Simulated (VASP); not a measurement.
# YSe in VASP: a series of runs

The runs below take YSe through single point, with r2SCAN.

Program: VASP 6.6.1. These are calculated values, not measurements. Logs are shortened: lines on timing, memory, paths and dates and some standing lists are left out, and cuts for length are marked.

## (1) The cell of the first run

It takes space group Fm-3m (No. 225, cubic). The conventional cell has a = 5.836 Å, b = 5.836 Å, c = 5.836 Å, α = 90.00°, β = 90.00°, γ = 90.00°. Within 3.8 Å of Y (site symmetry m-3m) lie 6 Se at 2.92 Å. Se (site symmetry m-3m) has 6 Y at 2.92 Å within 3.8 Å.

## (2) Single point, r2SCAN (strain +0.015 along x and y, +0.015 along z)

The input, POSCAR:

```
YSe
1.0
    0.0000000000      2.9181250000      2.9181250000
    2.9181250000      0.0000000000      2.9181250000
    2.9181250000      2.9181250000      0.0000000000
Y Se
1 1
Direct
    0.0000000000      0.0000000000      0.0000000000
    0.5000000000      0.5000000000      0.5000000000
```

The input, INCAR.step1:

```
SYSTEM = YSe
ALGO = Normal ; EDIFF = 1E-4
ENCUT = 520 ; GGA = PE
ISMEAR = 0 ; LASPH = .True.
LCHARG = .False. ; LREAL = .False.
LWAVE = .True. ; NBANDS = 16
NELM = 80 ; PREC = Accurate
SIGMA = 0.15
```

The input, INCAR.step2:

```
SYSTEM = YSe
ALGO = Normal ; EDIFF = 1E-6
ENCUT = 520 ; ISIF = 2
ISMEAR = 0 ; ISTART = 1
LASPH = .True. ; LCHARG = .False.
LMIXTAU = .True. ; LREAL = .False.
LWAVE = .False. ; METAGGA = R2SCAN
NBANDS = 16 ; NELM = 80
PREC = Accurate ; SIGMA = 0.15
```

The input, KPOINTS:

```
k-points
0
Gamma
  14 14 14
  0 0 0
```

Potentials or basis: VASP PAW PBE potentials, release 64 (Y_sv, Se).

Started as:

```sh
cat potpaw_PBE.64/Y_sv/POTCAR potpaw_PBE.64/Se/POTCAR > POTCAR
cp INCAR.step1 INCAR
mpirun -np 1 vasp_std > vasp.out
cp INCAR.step2 INCAR
mpirun -np 1 vasp_std > vasp.out
```

OUTCAR:

```text
SYSTEM = YSe
   EDIFF = 1E-6
   ENCUT = 520
   ISIF = 2
   ISMEAR = 0
   ISTART = 1
   LASPH = .True.
   LREAL = .False.
   METAGGA = R2SCAN
   NELM = 80
   PREC = Accurate

 ion  position               nearest neighbor table
   1  0.000  0.000  0.000-   2 2.92   2 2.92   2 2.92   2 2.92   2 2.92   2 2.92
   2  0.500  0.500  0.500-   1 2.92   1 2.92   1 2.92   1 2.92   1 2.92   1 2.92

  LATTYP: Found a face centered cubic cell.
 ALAT       =     5.8362500000

  Lattice vectors:

 A1 = (   0.0000000000,   2.9181250000,   2.9181250000)
 A2 = (   2.9181250000,   0.0000000000,   2.9181250000)
 A3 = (   2.9181250000,   2.9181250000,   0.0000000000)

Analysis of symmetry for initial positions (statically):
=====================================================================
 Subroutine PRICEL returns:
 Original cell was already a primitive cell.

 Routine SETGRP: Setting up the symmetry group for a
 face centered cubic supercell.

 Subroutine GETGRP returns: Found 48 space group operations
 (whereof 48 operations were pure point group operations)
 out of a pool of 48 trial point group operations.

The static configuration has the point symmetry O_h .

Analysis of symmetry for dynamics (positions and initial velocities):
=====================================================================
 Subroutine PRICEL returns:
 Original cell was already a primitive cell.

 Routine SETGRP: Setting up the symmetry group for a
 face centered cubic supercell.

 Subroutine GETGRP returns: Found 48 space group operations
 (whereof 48 operations were pure point group operations)
 out of a pool of 48 trial point group operations.

The dynamic configuration has the point symmetry O_h .

 Subroutine INISYM returns: Found 48 space group operations
 (whereof 48 operations are pure point group operations),
 and found     1 'primitive' translations

----------------------------------------------------------------------------------------

                                     Primitive cell

  volume of cell :      49.6983

  direct lattice vectors                    reciprocal lattice vectors
     0.000000000  2.918125000  2.918125000    -0.171342900  0.171342900  0.171342900
     2.918125000  0.000000000  2.918125000     0.171342900 -0.171342900  0.171342900
     2.918125000  2.918125000  0.000000000     0.171342900  0.171342900 -0.171342900

  length of vectors
     4.126851952  4.126851952  4.126851952     0.296774608  0.296774608  0.296774608

  position of ions in fractional coordinates (direct lattice)
     0.000000000  0.000000000  0.000000000
     0.500000000  0.500000000  0.500000000

  ion indices of the primitive-cell ions
   primitive index   ion index
                 1           1
                 2           2

----------------------------------------------------------------------------------------

 KPOINTS: k-points

Automatic generation of k-mesh.
 Grid dimensions read from file:
 generate k-points for:   14   14   14

 Generating k-lattice:

  Cartesian coordinates                     Fractional coordinates (reciprocal lattice)
    -0.012238779  0.012238779  0.012238779     0.071428571  0.000000000  0.000000000
     0.012238779 -0.012238779  0.012238779     0.000000000  0.071428571  0.000000000
     0.012238779  0.012238779 -0.012238779     0.000000000  0.000000000  0.071428571

  Length of vectors
     0.021198186  0.021198186  0.021198186

  Shift w.r.t. Gamma in fractional coordinates (k-lattice)
     0.000000000  0.000000000  0.000000000

 Subroutine IBZKPT returns following result:
 ===========================================

 Found    104 irreducible k-points:

 Following reciprocal coordinates:
            Coordinates               Weight
  0.000000  0.000000  0.000000      1.000000
  0.071429  0.000000  0.000000      8.000000
  0.142857  0.000000  0.000000      8.000000
  0.214286  0.000000  0.000000      8.000000
  0.285714  0.000000  0.000000      8.000000
  0.357143  0.000000  0.000000      8.000000
[... 16 lines left out ...]
  0.214286  0.142857  0.000000     24.000000
  0.285714  0.142857  0.000000     24.000000
 [... further k-points ...]
   k-points           NKPTS =    104   k-points in BZ     NKDIM =    104   number of bands    NBANDS=     16
   number of dos      NEDOS =    301   number of ions     NIONS =      2
   total plane-waves  NPLWV =  32768
   dimension x,y,z NGX =    32 NGY =   32 NGZ =   32
   dimension x,y,z NGXF=    64 NGYF=   64 NGZF=   64
   ions per type =               1   1
   NGX,Y,Z   is equivalent  to a cutoff of  12.89, 12.89, 12.89 a.u.
   NGXF,Y,Z  is equivalent  to a cutoff of  25.78, 25.78, 25.78 a.u.
 SYSTEM =  YSe
   PREC   = accura    normal or accurate (medium, high low for compatibility)
   ISTART =      1    job   : 0-new  1-cont  2-samecut
   ICHARG =      0    charge: 1-file 2-atom 10-const
   ISPIN  =      1    spin polarized calculation?
   LNONCOLLINEAR =      F non collinear calculations
   LSORBIT =      F    spin-orbit coupling
   LASPH  =      T    aspherical Exc in radial PAW
   ENCUT  =  520.0 eV  38.22 Ry    6.18 a.u.   7.67  7.67  7.67*2*pi/ulx,y,z
   NELM   =     80;   NELMIN=  2; NELMDL=  0     # of ELM steps
   EDIFF  = 0.1E-05   stopping-criterion for ELM
   LREAL  =      F    real-space projection
   EDIFFG = 0.1E-04   stopping-criterion for IOM
   NSW    =      0    number of steps for IOM
   IBRION =     -1    ionic relax: 0-MD 1-quasi-New 2-CG
   NFREE  =      0    steps in history (QN), initial steepest desc. (CG)
   ISIF   =      2    stress and relaxation
   ISYM   =      2    0-nonsym 1-usesym 2-fastsym
   POTIM  = 0.5000    time-step for ionic-motion
   TEBEG  =    0.0;   TEEND  =   0.0 temperature during run
   PSTRESS=    0.0 pullay stress
   NELECT =      17.0000    total number of electrons
   NUPDOWN=      -1.0000    fix difference up-down
   EMIN   =  10.00;   EMAX   =-10.00  energy-range for DOS
   EFERMI =   0.00;   METHOD = LEGACY
   ISMEAR =     0;   SIGMA  =   0.15  broadening in eV -4-tet -1-fermi 0-gaus
   EFERMI_NEDOS =   21; number of points for ismear=-14 and -15
   IALGO  =     38    algorithm
   IMIX   =      4    mixing-type and parameters
     AMIX     =   0.40;   BMIX     =  1.00
     AMIX_MAG =   1.60;   BMIX_MAG =  1.00
  volume/ion in A,a.u.               =      24.85       167.69
  Fermi-wavevector in a.u.,A,eV,Ry     =   1.144926  2.163596 17.835259  1.310855
  Thomas-Fermi vector in A             =   2.281616
   LORBIT       =      0    0 simple, 1 ext, 2 COOP (PROOUT), +10 PAW based schemes
   METAGGA = R2SCAN    functional components
   LHFCALC =     F    Hartree Fock is set to
   AEXX    =    0.0000 exact exchange contribution
   IVDW    =     0    specifies the selected vdW correction
   LEPSILON=     F    determine dielectric tensor
   LRPA    =     F    only Hartree local field effects (RPA)
 non-spin polarized calculation
 Gauss-broadening in eV      SIGMA  =   0.15
  energy-cutoff  :      520.00
  volume of cell :       49.70
 maximum number of plane-waves:      1363
   NGX = 15   NGY = 15   NGZ = 15

 number of electron      17.0000001 magnetization

 Free energy of the ion-electron system (eV)
  ---------------------------------------------------
  ext. energy  EPLUGINS =         0.00000000
  ---------------------------------------------------
  free energy    TOTEN  =       -38.61394231 eV

  energy without entropy =      -38.60122112  energy(sigma->0) =      -38.60758171

 E-fermi :   5.9096     XC(G=0): -10.4479

 val. band max:        5.8956291169   @ k =   0.5000   0.2857   0.1429
 cond. band min:       5.9104810947   @ k =   0.2857   0.0714   0.0000
 fundamental gap:      0.0148519778
 Fermi energy:         5.9095974835

 k-point     1 :       0.0000    0.0000    0.0000
  band No.  band energies     occupation
      1     -39.7005      2.00000
      2     -18.9978      2.00000
      3     -18.9978      2.00000
      4     -18.9978      2.00000
      5      -9.9762      2.00000
      6       2.3593      2.00000
[... 8 lines left out ...]
     15      12.3702      0.00000
     16      17.4723      0.00000

 k-point     2 :       0.0714    0.0000    0.0000
  band No.  band energies     occupation
      1     -39.6999      2.00000
      2     -19.0097      2.00000
      3     -18.9985      2.00000
      4     -18.9985      2.00000
      5      -9.9341      2.00000
      6       2.0475      2.00000
[... 8 lines left out ...]
     15      12.5638      0.00000
     16      16.8463      0.00000

 k-point     3 :       0.1429    0.0000    0.0000
  band No.  band energies     occupation
      1     -39.6981      2.00000
      2     -19.0426      2.00000
      3     -19.0005      2.00000
      4     -19.0005      2.00000
      5      -9.8141      2.00000
      6       1.3485      2.00000
[... 8 lines left out ...]
     15      13.0358      0.00000
     16      15.8254      0.00000

 k-point     4 :       0.2143    0.0000    0.0000
  band No.  band energies     occupation
      1     -39.6956      2.00000
      2     -19.0894      2.00000
      3     -19.0033      2.00000
      4     -19.0033      2.00000
      5      -9.6353      2.00000
      6       0.5630      2.00000
[... 8 lines left out ...]
     15      13.2640      0.00000
     16      15.2420      0.00000
[... 324 lines left out ...]
 k-point    22 :       0.1429    0.1429    0.0000
  band No.  band energies     occupation
      1     -39.6973      2.00000
      2     -19.0383      2.00000
      3     -19.0099      2.00000
      4     -19.0099      2.00000
      5      -9.7788      2.00000
      6       0.9358      2.00000
[... 8 lines left out ...]
     15      13.3125      0.00000
     16      15.6711      0.00000

 k-point    23 :       0.2143    0.1429    0.0000
  band No.  band energies     occupation
      1     -39.6954      2.00000
      2     -19.0671      2.00000
      3     -19.0155      2.00000
      4     -19.0129      2.00000
      5      -9.6671      2.00000
      6       0.4834      2.00000
[... 8 lines left out ...]
     15      13.6972      0.00000
     16      14.5898      0.00000

 k-point    24 :       0.2857    0.1429    0.0000
  band No.  band energies     occupation
      1     -39.6930      2.00000
      2     -19.1078      2.00000
      3     -19.0202      2.00000
      4     -19.0156      2.00000
      5      -9.5147      2.00000
      6       0.0346      2.00000
[... 8 lines left out ...]
     15      13.1807      0.00000
     16      14.1611      0.00000

 [... further k-points ...]

------------------------ aborting loop because EDIFF is reached ----------------------------------------

  FORCE on cell =-STRESS in cart. coord.  units (eV):
  Direction    XX          YY          ZZ          XY          YZ          ZX
  --------------------------------------------------------------------------------------
  -------------------------------------------------------------------------------------
  Total       -0.9481877     -0.9481877     -0.9481877     -0.0000000      0.0000000      0.0000000
  in kB      -30.5677345    -30.5677345    -30.5677345     -0.0000000      0.0000000      0.0000000
  external PRESSURE =     -30.5677345 kB  Pullay stress =       0.0000000 kB

 VOLUME and BASIS-vectors are now :
 -----------------------------------------------------------------------------
  energy-cutoff  :      520.00
  volume of cell :       49.70
      direct lattice vectors                 reciprocal lattice vectors
     0.000000000  2.918125000  2.918125000    -0.171342900  0.171342900  0.171342900
     2.918125000  0.000000000  2.918125000     0.171342900 -0.171342900  0.171342900
     2.918125000  2.918125000  0.000000000     0.171342900  0.171342900 -0.171342900

 POSITION                                       TOTAL-FORCE (eV/Angst)
 -----------------------------------------------------------------------------------
      0.00000      0.00000      0.00000         0.000000      0.000000      0.000000
      2.91812      2.91812      2.91812         0.000000      0.000000     -0.000000
 -----------------------------------------------------------------------------------
    total drift:                                0.000000     -0.000000     -0.000000

  FREE ENERGIE OF THE ION-ELECTRON SYSTEM (eV)
  ---------------------------------------------------
  free  energy   TOTEN  =       -38.6139423052 eV

  energy  without entropy=      -38.6012211245  energy(sigma->0) =      -38.60758171
```

Run time: 2.6 min. Hardware: 1 thread of AMD EPYC 9R45 (Zen 5), shared host; peak memory 0.24 GiB.

Results:

```yaml
Free_energy: -38.6139 eV
Pressure: -3.1 GPa
Band_gap_on_the_k_mesh: zero (an odd number of electrons rules out a gap without spin polarisation)
```

Levels at points of the mesh, in eV from the Fermi level:
```tsv
k point	band 5	band 6	band 7	band 8	band 9	band 10	band 11	band 12	band 13	band 14
(0.00, 0.00, 0.00)	-15.89	-3.55	-3.55	-3.55	-0.20	-0.20	-0.20	0.55	0.55	0.72
(0.50, 0.00, 0.00)	-14.95	-7.14	-5.23	-5.23	1.71	2.20	2.20	2.26	5.51	5.51
(0.50, 0.50, 0.00)	-15.31	-5.94	-4.41	-4.41	-2.06	1.60	2.46	3.01	3.01	3.24
```

Caveat: the cell differs from its parent crystal (strain +0.015 along x and y, +0.015 along z); the cell stands under tension; the PAW data sets were made with another functional, which shifts forces and pressure a little; an odd number of electrons without spin polarisation forces a metal; a magnetic or distorted state may lie lower.

## (3) Single point, r2SCAN (strain +0.030 along x and y, +0.030 along z)

The input, POSCAR:

```
YSe
1.0
    0.0000000000      2.9612500000      2.9612500000
    2.9612500000      0.0000000000      2.9612500000
    2.9612500000      2.9612500000      0.0000000000
Y Se
1 1
Direct
    0.0000000000      0.0000000000      0.0000000000
    0.5000000000      0.5000000000      0.5000000000
```

The input, INCAR.step1:

```
SYSTEM = YSe
PREC     = Accurate       ! precision mode
ENCUT    = 520            ! plane-wave cutoff, eV
ISMEAR   = 0              ! smearing method
SIGMA    = 0.15           ! smearing width, eV
LREAL    = .False.        ! projectors in reciprocal space
LASPH    = .True.         ! aspherical terms in the spheres
NELM     = 80             ! most SCF steps
NBANDS   = 16             ! bands
GGA      = PE             ! functional
ALGO     = Normal         ! electronic algorithm
EDIFF    = 1E-4           ! SCF threshold, eV
LWAVE    = .True.         ! write WAVECAR
LCHARG   = .False.        ! write CHGCAR
```

The input, INCAR.step2:

```
SYSTEM = YSe
PREC     = Accurate       ! precision mode
ENCUT    = 520            ! plane-wave cutoff, eV
EDIFF    = 1E-7           ! SCF threshold, eV
ISMEAR   = 0              ! smearing method
SIGMA    = 0.15           ! smearing width, eV
LREAL    = .False.        ! projectors in reciprocal space
LASPH    = .True.         ! aspherical terms in the spheres
NELM     = 80             ! most SCF steps
ALGO     = Normal         ! electronic algorithm
ISIF     = 2              ! what is computed and relaxed
LWAVE    = .False.        ! write WAVECAR
LCHARG   = .False.        ! write CHGCAR
METAGGA  = R2SCAN         ! meta-GGA
LMIXTAU  = .True.       
NBANDS   = 16             ! bands
ISTART   = 1
```

The input, KPOINTS:

```
regular mesh
0
Gamma
  14 14 14
  0 0 0
```

Potentials or basis: VASP PAW PBE potentials, release 64 (Y_sv, Se).

Started as:

```sh
cat potpaw_PBE.64/Y_sv/POTCAR potpaw_PBE.64/Se/POTCAR > POTCAR
cp INCAR.step1 INCAR
mpirun -np 1 vasp_std > vasp.out
cp INCAR.step2 INCAR
mpirun -np 1 vasp_std > vasp.out
```

It took 4 min on 1 thread of AMD EPYC 9R45 (Zen 5), shared host; peak memory 0.24 GiB.

The run converged. Its results:

* Free energy: -38.5512 eV
* Pressure: -5.9 GPa
* Band gap on the k mesh: zero (an odd number of electrons rules out a gap without spin polarisation)

Levels at points of the mesh, in eV from the Fermi level:
| k point | band 6 | band 7 | band 8 | band 9 | band 10 | band 11 | band 12 | band 13 |
| --- | --- | --- | --- | --- | --- | --- | --- | --- |
| (0.00, 0.00, 0.00) | -3.56 | -3.56 | -3.56 | -0.18 | -0.18 | -0.18 | 0.44 | 0.53 |
| (0.50, 0.00, 0.00) | -6.98 | -5.12 | -5.12 | 1.62 | 2.06 | 2.06 | 2.10 | 5.14 |
| (0.50, 0.50, 0.00) | -5.87 | -4.39 | -4.39 | -1.94 | 1.51 | 2.21 | 2.82 | 2.82 |

Caveat: the cell differs from its parent crystal (strain +0.030 along x and y, +0.030 along z); the cell stands under tension; the PAW data sets were made with another functional, which shifts forces and pressure a little; an odd number of electrons without spin polarisation forces a metal; a magnetic or distorted state may lie lower.

## (4) Single point, r2SCAN (strain -0.030 along x and y, -0.015 along z)

The input, POSCAR:

```
YSe
1.0
    0.0000000000      2.7887500000      2.8318750000
    2.7887500000      0.0000000000      2.8318750000
    2.7887500000      2.7887500000      0.0000000000
Y Se
1 1
Direct
    0.0000000000      0.0000000000      0.0000000000
    0.5000000000      0.5000000000      0.5000000000
```

The input, INCAR.step1:

```
SYSTEM = YSe
PREC = Accurate ; ENCUT = 520
ISMEAR = 0 ; SIGMA = 0.15
LREAL = .FALSE. ; LASPH = .TRUE.
NELM = 100 ; NBANDS = 16
GGA = PE ; ALGO = Normal
EDIFF = 1E-4 ; LWAVE = .TRUE.
LCHARG = .FALSE.
```

The input, INCAR.step2:

```
SYSTEM = YSe
PREC = Accurate ; ENCUT = 520
EDIFF = 1E-7 ; ISMEAR = 0
SIGMA = 0.15 ; LREAL = .FALSE.
LASPH = .TRUE. ; NELM = 100
ALGO = Normal ; ISIF = 2
LWAVE = .FALSE. ; LCHARG = .FALSE.
METAGGA = R2SCAN ; LMIXTAU = .TRUE.
NBANDS = 16 ; ISTART = 1
```

The input, KPOINTS:

```
regular mesh
0
G
  14 14 14
  0 0 0
```

Started as:

```sh
cat potpaw_PBE.64/Y_sv/POTCAR potpaw_PBE.64/Se/POTCAR > POTCAR
cp INCAR.step1 INCAR
mpirun -np 1 vasp_std > vasp.out
cp INCAR.step2 INCAR
mpirun -np 1 vasp_std > vasp.out
```

It took 7.1 min on 1 thread of AMD EPYC 9R45 (Zen 5), shared host; peak memory 0.31 GiB.

Results (log left out):

```
Free energy            : -38.5386 eV
Pressure               : 8.2 GPa
Band gap on the k mesh : zero (an odd number of electrons rules out a gap without spin polarisation)
```

Stress tensor (GPa, compression positive):
```
9.53 0.00 0.00
0.00 9.53 0.00
0.00 0.00 5.60
```

Levels at points of the mesh, in eV from the Fermi level:
| k point | band 6 | band 7 | band 8 | band 9 | band 10 | band 11 | band 12 | band 13 |
| --- | --- | --- | --- | --- | --- | --- | --- | --- |
| (0.00, 0.00, 0.00) | -3.51 | -3.46 | -3.46 | -0.37 | -0.22 | -0.22 | 0.55 | 0.66 |
| (0.50, 0.00, 0.00) | -7.59 | -5.54 | -5.54 | 1.97 | 2.57 | 2.63 | 2.75 | 5.91 |
| (0.50, 0.50, 0.00) | -6.13 | -4.34 | -4.34 | -2.41 | 1.81 | 3.26 | 3.58 | 3.58 |
| (0.50, 0.00, 0.50) | -6.03 | -4.42 | -4.41 | -2.40 | 1.86 | 3.23 | 3.51 | 3.62 |

Caveat: the cell differs from its parent crystal (strain -0.030 along x and y, -0.015 along z); the cell stands under pressure; the PAW data sets were made with another functional, which shifts forces and pressure a little; an odd number of electrons without spin polarisation forces a metal; a magnetic or distorted state may lie lower.

[end of part 1 of 2]
